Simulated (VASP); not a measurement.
Runs of VASP 6.6.1 on Mg3Sc. It takes space group Pm-3m (No. 221, cubic). Conventional cell: a = 4.513 Å, b = 4.513 Å, c = 4.513 Å, α = 90.00°, β = 90.00°, γ = 90.00°. Mg (site symmetry 4/mmm) is surrounded by 8 Mg at 3.19 Å and 4 Sc at 3.19 Å. Sc (site symmetry m-3m) has 12 Mg at 3.19 Å as nearest neighbours. The cell comes from a database or a generator and needn't be the stable form of this composition.

```csv
cell,gap on the mesh (eV),pressure (GPa)
"Pm-3m, 22.98 Å³/atom",none,-1.6
"Pm-3m, 25.74 Å³/atom",none,-5.4
"Pm-3m, 21.14 Å³/atom",none,(a)
"Pm-3m, 20.22 Å³/atom",none,5.0
```

Alike in all rows: task single point; level PBEsol+D4; potentials or basis VASP PAW PBE potentials, release 64 (Mg, Sc_sv); no spin polarisation; k mesh 5 × 5 × 5; cutoff (eV) 520; smearing methfessel-paxton 0.1 eV.

Task: Estimate the missing entries.

Result: (a) 2.3.

Caveats: the PAW data sets were made with another functional, which shifts forces and pressure a little; pairwise dispersion overbinds metals, which lowers pressure and volume.

A gap of «none» marks a metal or a gap under the smearing width.

Time and hardware: 4 timed runs behind this (PBEsol+D4 single point; inputs of 4 atoms) needed 6.5 to 12 s of wall time each, on one MPI rank of Intel Xeon 6975P-C (Granite Rapids). Launch command: `mpirun -np 1 vasp_std > vasp.out`. The hosts were shared with other jobs.
